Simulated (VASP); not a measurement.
Wanted: the native input for a VASP 6.6.1 run.

```yaml
Task: single point
Functional: PBE
Potentials_or_basis: VASP PAW PBE potentials, release 64 (In_d, Ag)
Cutoff: 520 eV
k_mesh: 4 × 4 × 4
Occupations: gaussian, width 0.1 eV
Spin: no spin polarisation
Dipole_correction: no
Further_INCAR_settings: ALGO = Normal; EDIFF = 1e-06; NBANDS = 31
```

The structure of InAg3 lies in POSCAR:

```
InAg3
1.0
    4.1870450000      0.0000000000      0.0000000000
    0.0000000000      4.1870450000      0.0000000000
    0.0000000000      0.0000000000      4.1870450000
In Ag
1 3
Direct
    0.0000000000      0.0000000000      0.0000000000
    0.0000000000      0.5000000000      0.5000000000
    0.5000000000      0.5000000000      0.0000000000
    0.5000000000      0.0000000000      0.5000000000
```

The cell comes from a database or a generator and needn't be the stable form of this composition.

One way to write it, as run:

INCAR

```
PREC = Accurate ; ENCUT = 520
EDIFF = 1E-6 ; ISMEAR = 0
SIGMA = 0.1 ; LREAL = False
LASPH = True ; NELM = 100
ALGO = Normal ; ISIF = 2
LWAVE = False ; LCHARG = False
GGA = PE ; NBANDS = 31
```

KPOINTS

```
Automatic mesh
0
Gamma
  4 4 4
```

Potentials or basis: VASP PAW PBE potentials, release 64 (In_d, Ag).

Command:

```sh
$ cat potpaw_PBE.64/In_d/POTCAR potpaw_PBE.64/Ag/POTCAR > POTCAR
$ mpirun -np 1 vasp_std > vasp.out
```

It gave:

The pressure is 3.4 GPa and the band gap on the k mesh is none (metal or under the smearing width).

Caveat: the k mesh is coarse (spacing up to 0.38 Å⁻¹), so the values aren't converged.

Run time: 14 s on 1 thread of Intel(R) Xeon(R) Platinum 8488C (Sapphire Rapids) (shared host), peak memory 0.18 GiB.
